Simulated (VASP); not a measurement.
# BW (Cmcm) in VASP: single point with LDA

Aim: the single point of BW with LDA.

All numbers are computed with VASP 6.6.1; they aren't measurements. Logs are shortened: lines on timing, memory, paths and dates and some standing lists are left out, and cuts for length are marked.

### Step 1. The cell of the first run

Symmetry: Cmcm, No. 63, orthorhombic system. The conventional cell has a = 3.051 Å, b = 8.185 Å, c = 2.987 Å, α = 90.00°, β = 90.00°, γ = 90.00°. B (site symmetry m2m) has 2 B at 1.80 Å and 7 W at 2.24 to 2.41 Å within 2.5 Å. W (site symmetry m2m) has 7 B at 2.24 to 2.41 Å and 10 W at 2.74 to 3.05 Å within 3.1 Å.

### Step 2. Single point, LDA (strained)

Contents of INCAR:

```
SYSTEM = BW
  ALGO = Normal
  EDIFF = 1E-6
  ENCUT = 910
  GGA_COMPAT = .False.
  ISIF = 2
  ISMEAR = 0
  LASPH = .True.
  LCHARG = .True.
  LELF = .True.
  LREAL = .False.
  LVHAR = .True.
  LWAVE = .False.
  NBANDS = 25
  NELM = 120
  PREC = Accurate
  SIGMA = 0.1
```

Contents of KPOINTS:

```
k-points
0
Gamma
  14 14 14
  0 0 0
```

Contents of POSCAR:

```
BW
1.0
    1.5255111117     -4.0925069866      0.0000000000
    1.5255111117      4.0925069866      0.0000000000
    0.0000000000      0.0000000000      2.9866732674
B W
2 2
Direct
    0.5610218400      0.4389781600      0.2500000000
    0.4389781600      0.5610218400      0.7500000000
    0.8553852300      0.1446147700      0.2500000000
    0.1446147700      0.8553852300      0.7500000000
```

Potentials or basis: VASP PAW LDA potentials, release 64 (B_h, W_sv).

Run with:

```
cat potpaw_LDA.64/B_h/POTCAR potpaw_LDA.64/W_sv/POTCAR > POTCAR
mpirun -np 1 vasp_std > vasp.out
```

OUTCAR:

```text
SYSTEM = BW
   EDIFF = 1E-6
   ENCUT = 910
   ISIF = 2
   ISMEAR = 0
   LASPH = .True.
   LREAL = .False.
   NELM = 120
   PREC = Accurate

 ion  position               nearest neighbor table
   1  0.561  0.439  0.250-   4 2.24   4 2.24   4 2.24   4 2.24   3 2.27   3 2.27   3 2.41
   2  0.439  0.561  0.750-   3 2.24   3 2.24   3 2.24   3 2.24   4 2.27   4 2.27   4 2.41
   3  0.855  0.145  0.250-   2 2.24   2 2.24   2 2.24   2 2.24   1 2.27   1 2.27   1 2.41   4 2.74
                             4 2.74   4 2.74   4 2.74   4 2.80   4 2.80
   4  0.145  0.855  0.750-   1 2.24   1 2.24   1 2.24   1 2.24   2 2.27   2 2.27   2 2.41   3 2.74
                             3 2.74   3 2.74   3 2.74   3 2.80   3 2.80

  LATTYP: Found a base centered orthorhombic cell.
 ALAT       =     3.0510222234
 B/A-ratio  =     2.6827120138
 C/A-ratio  =     0.9789090504

  Lattice vectors:

 A1 = (   1.5255111117,  -4.0925069866,   0.0000000000)
 A2 = (   1.5255111117,   4.0925069866,   0.0000000000)
 A3 = (   0.0000000000,   0.0000000000,   2.9866732674)

Analysis of symmetry for initial positions (statically):
=====================================================================
 Subroutine PRICEL returns:
 Original cell was already a primitive cell.

 Routine SETGRP: Setting up the symmetry group for a
 base centered orthorhombic supercell.

 Subroutine GETGRP returns: Found  8 space group operations
 (whereof  4 operations were pure point group operations)
 out of a pool of  8 trial point group operations.

The static configuration has the point symmetry C_2h.
 The point group associated with its full space group is D_2h.

Analysis of symmetry for dynamics (positions and initial velocities):
=====================================================================
 Subroutine PRICEL returns:
 Original cell was already a primitive cell.

 Routine SETGRP: Setting up the symmetry group for a
 base centered orthorhombic supercell.

 Subroutine GETGRP returns: Found  8 space group operations
 (whereof  4 operations were pure point group operations)
 out of a pool of  8 trial point group operations.

The dynamic configuration has the point symmetry C_2h.
 The point group associated with its full space group is D_2h.

 Subroutine INISYM returns: Found  8 space group operations
 (whereof  4 operations are pure point group operations),
 and found     1 'primitive' translations

----------------------------------------------------------------------------------------

                                     Primitive cell

  volume of cell :      37.2926

  direct lattice vectors                    reciprocal lattice vectors
     1.525511112 -4.092506987  0.000000000     0.327759002 -0.122174501  0.000000000
     1.525511112  4.092506987  0.000000000     0.327759002  0.122174501  0.000000000
     0.000000000  0.000000000  2.986673267     0.000000000  0.000000000  0.334820689

  length of vectors
     4.367584869  4.367584869  2.986673267     0.349789326  0.349789326  0.334820689

  position of ions in fractional coordinates (direct lattice)
     0.561021840  0.438978160  0.250000000
     0.438978160  0.561021840  0.750000000
     0.855385230  0.144614770  0.250000000
     0.144614770  0.855385230  0.750000000

  ion indices of the primitive-cell ions
   primitive index   ion index
                 1           1
                 2           2
                 3           3
                 4           4

----------------------------------------------------------------------------------------

 KPOINTS: k-points

Automatic generation of k-mesh.
 Grid dimensions read from file:
 generate k-points for:   14   14   14

 Generating k-lattice:

  Cartesian coordinates                     Fractional coordinates (reciprocal lattice)
     0.023411357 -0.008726750  0.000000000     0.071428571  0.000000000  0.000000000
     0.023411357  0.008726750  0.000000000     0.000000000  0.071428571  0.000000000
     0.000000000  0.000000000  0.023915763     0.000000000  0.000000000  0.071428571

  Length of vectors
     0.024984952  0.024984952  0.023915763

  Shift w.r.t. Gamma in fractional coordinates (k-lattice)
     0.000000000  0.000000000  0.000000000

 Subroutine IBZKPT returns following result:
 ===========================================

 Found    456 irreducible k-points:

 Following reciprocal coordinates:
            Coordinates               Weight
  0.000000  0.000000  0.000000      1.000000
  0.071429  0.000000  0.000000      4.000000
  0.142857  0.000000  0.000000      4.000000
  0.214286  0.000000  0.000000      4.000000
  0.285714 -0.000000  0.000000      4.000000
  0.357143 -0.000000  0.000000      4.000000
[... 16 lines left out ...]
  0.214286  0.142857  0.000000      4.000000
  0.285714  0.142857  0.000000      4.000000
 [... further k-points ...]
   k-points           NKPTS =    456   k-points in BZ     NKDIM =    456   number of bands    NBANDS=     25
   number of dos      NEDOS =    301   number of ions     NIONS =      4
   total plane-waves  NPLWV =  69120
   dimension x,y,z NGX =    48 NGY =   48 NGZ =   30
   dimension x,y,z NGXF=    96 NGYF=   96 NGZF=   60
   ions per type =               2   2
   NGX,Y,Z   is equivalent  to a cutoff of  18.27, 18.27, 16.70 a.u.
   NGXF,Y,Z  is equivalent  to a cutoff of  36.54, 36.54, 33.40 a.u.
 SYSTEM =  BW
   PREC   = accura    normal or accurate (medium, high low for compatibility)
   ISTART =      0    job   : 0-new  1-cont  2-samecut
   ICHARG =      2    charge: 1-file 2-atom 10-const
   ISPIN  =      1    spin polarized calculation?
   LNONCOLLINEAR =      F non collinear calculations
   LSORBIT =      F    spin-orbit coupling
   LASPH  =      T    aspherical Exc in radial PAW
   ENCUT  =  910.0 eV  66.88 Ry    8.18 a.u.  10.74 10.74  7.35*2*pi/ulx,y,z
   NELM   =    120;   NELMIN=  2; NELMDL= -5     # of ELM steps
   EDIFF  = 0.1E-05   stopping-criterion for ELM
   LREAL  =      F    real-space projection
   EDIFFG = 0.1E-04   stopping-criterion for IOM
   NSW    =      0    number of steps for IOM
   IBRION =     -1    ionic relax: 0-MD 1-quasi-New 2-CG
   NFREE  =      0    steps in history (QN), initial steepest desc. (CG)
   ISIF   =      2    stress and relaxation
   ISYM   =      2    0-nonsym 1-usesym 2-fastsym
   POTIM  = 0.5000    time-step for ionic-motion
   TEBEG  =    0.0;   TEEND  =   0.0 temperature during run
   PSTRESS=    0.0 pullay stress
   NELECT =      34.0000    total number of electrons
   NUPDOWN=      -1.0000    fix difference up-down
   EMIN   =  10.00;   EMAX   =-10.00  energy-range for DOS
   EFERMI =   0.00;   METHOD = LEGACY
   ISMEAR =     0;   SIGMA  =   0.10  broadening in eV -4-tet -1-fermi 0-gaus
   EFERMI_NEDOS =   21; number of points for ismear=-14 and -15
   IALGO  =     38    algorithm
   IMIX   =      4    mixing-type and parameters
     AMIX     =   0.40;   BMIX     =  1.00
     AMIX_MAG =   1.60;   BMIX_MAG =  1.00
  volume/ion in A,a.u.               =       9.32        62.92
  Fermi-wavevector in a.u.,A,eV,Ry     =   1.587427  2.999801 34.285633  2.519923
  Thomas-Fermi vector in A             =   2.686586
   LORBIT       =      0    0 simple, 1 ext, 2 COOP (PROOUT), +10 PAW based schemes
   GGA     = CA    functional components
   LHFCALC =     F    Hartree Fock is set to
   AEXX    =    0.0000 exact exchange contribution
   IVDW    =     0    specifies the selected vdW correction
   LEPSILON=     F    determine dielectric tensor
   LRPA    =     F    only Hartree local field effects (RPA)
 non-spin polarized calculation
 Gauss-broadening in eV      SIGMA  =   0.10
  energy-cutoff  :      910.00
  volume of cell :       37.29
 maximum number of plane-waves:      2355
 NGX is ok and might be reduce to    48
   NGX = 21   NGY = 21   NGZ = 15

 number of electron      34.0000000 magnetization

 Free energy of the ion-electron system (eV)
  ---------------------------------------------------
  ext. energy  EPLUGINS =         0.00000000
  ---------------------------------------------------
  free energy    TOTEN  =       -44.41966246 eV

  energy without entropy =      -44.41312237  energy(sigma->0) =      -44.41639242

 E-fermi :  14.1980     XC(G=0): -14.5097

 val. band max:       14.1962007553   @ k =  -0.4286   0.2857   0.0000
 cond. band min:      14.1985984197   @ k =  -0.3571   0.2857   0.0714
 fundamental gap:      0.0023976644
 Fermi energy:        14.1979870444

 k-point     1 :       0.0000    0.0000    0.0000
  band No.  band energies     occupation
      1     -59.8831      2.00000
      2     -59.7082      2.00000
      3     -25.0773      2.00000
      4     -24.5083      2.00000
      5     -24.4957      2.00000
      6     -24.1800      2.00000
[... 17 lines left out ...]
     24      22.3938      0.00000
     25      22.4889      0.00000

 k-point     2 :       0.0714    0.0000    0.0000
  band No.  band energies     occupation
      1     -59.8803      2.00000
      2     -59.7094      2.00000
      3     -25.0706      2.00000
      4     -24.5231      2.00000
      5     -24.4998      2.00000
      6     -24.1990      2.00000
[... 17 lines left out ...]
     24      22.1568      0.00000
     25      22.2557      0.00000

 k-point     3 :       0.1429    0.0000    0.0000
  band No.  band energies     occupation
      1     -59.8721      2.00000
      2     -59.7129      2.00000
      3     -25.0538      2.00000
      4     -24.5961      2.00000
      5     -24.4750      2.00000
      6     -24.2485      2.00000
[... 552 lines left out ...]
 k-point    23 :       0.2143    0.1429    0.0000
  band No.  band energies     occupation
      1     -59.8341      2.00000
      2     -59.7299      2.00000
      3     -25.0828      2.00000
      4     -24.8313      2.00000
      5     -24.4268      2.00000
      6     -24.3601      2.00000
[... 17 lines left out ...]
     24      21.5953      0.00000
     25      22.4232      0.00000

 k-point    24 :       0.2857    0.1429    0.0000
  band No.  band energies     occupation
      1     -59.8181      2.00000
      2     -59.7412      2.00000
      3     -25.1027      2.00000
      4     -24.8788      2.00000
      5     -24.4215      2.00000
      6     -24.3102      2.00000
[... 17 lines left out ...]
     24      20.5741      0.00000
     25      22.4940      0.00000

 [... further k-points ...]

------------------------ aborting loop because EDIFF is reached ----------------------------------------

  FORCE on cell =-STRESS in cart. coord.  units (eV):
  Direction    XX          YY          ZZ          XY          YZ          ZX
  --------------------------------------------------------------------------------------
  -------------------------------------------------------------------------------------
  Total        8.7383056      8.9067366      8.4988904      0.0000000     -0.0000000      0.0000000
  in kB      375.4181750    382.6543703    365.1323363      0.0000000     -0.0000000      0.0000000
  external PRESSURE =     374.4016272 kB  Pullay stress =       0.0000000 kB

 VOLUME and BASIS-vectors are now :
 -----------------------------------------------------------------------------
  energy-cutoff  :      910.00
  volume of cell :       37.29
      direct lattice vectors                 reciprocal lattice vectors
     1.525511112 -4.092506987  0.000000000     0.327759002 -0.122174501  0.000000000
     1.525511112  4.092506987  0.000000000     0.327759002  0.122174501  0.000000000
     0.000000000  0.000000000  2.986673267     0.000000000  0.000000000  0.334820689

 POSITION                                       TOTAL-FORCE (eV/Angst)
 -----------------------------------------------------------------------------------
      1.52551     -0.49946      0.74667         0.000000     -0.048976      0.000000
      1.52551      0.49946      2.24000         0.000000      0.048976      0.000000
      1.52551     -2.90883      0.74667         0.000000      0.340376      0.000000
      1.52551      2.90883      2.24000         0.000000     -0.340376     -0.000000
 -----------------------------------------------------------------------------------
    total drift:                               -0.000000     -0.000000      0.000000

  FREE ENERGIE OF THE ION-ELECTRON SYSTEM (eV)
  ---------------------------------------------------
  free  energy   TOTEN  =       -44.4196624631 eV

  energy  without entropy=      -44.4131223702  energy(sigma->0) =      -44.41639242
```

It took 9.3 min on 1 thread of Intel Xeon 6975P-C (Granite Rapids), shared host; peak memory 0.85 GiB.

What came out:

```
Free energy            : -44.4197 eV
Pressure               : 37.4 GPa
Largest force          : 0.340 eV/Å
Band gap on the k mesh : zero (bands 17 and 18 overlap by 5.07 eV)
```

Forces in eV/Å, atoms in the order of the input:
```
B    0.000 -0.049  0.000
B    0.000  0.049  0.000
W    0.000  0.340  0.000
W    0.000 -0.340  0.000
```

Stress tensor (GPa, compression positive):
```
37.54  0.00  0.00
 0.00 38.27  0.00
 0.00  0.00 36.51
```

Levels at points of the mesh, in eV from the Fermi level:
| k point | band 15 | band 16 | band 17 | band 18 | band 19 | band 20 |
| --- | --- | --- | --- | --- | --- | --- |
| (0.00, 0.00, 0.00) | -3.06 | -1.44 | -0.79 | 0.03 | 1.36 | 1.40 |
| (0.50, 0.00, 0.00) | -3.53 | -2.56 | -0.72 | -0.04 | 1.53 | 1.75 |
| (0.50, 0.50, 0.00) | -4.11 | -0.72 | -0.20 | 1.02 | 1.13 | 2.33 |
| (0.00, 0.00, 0.50) | -3.97 | -3.97 | 2.56 | 2.56 | 2.80 | 2.80 |
| (0.50, 0.00, 0.50) | -3.22 | -3.22 | 2.63 | 2.63 | 3.26 | 3.26 |
| (0.50, 0.50, 0.50) | -3.81 | -3.81 | -1.32 | -1.32 | -0.07 | -0.07 |

Caveat: the cell differs from its parent crystal (strained); the cell stands under pressure; spin-orbit coupling is left out, which moves the levels of the heavy elements.
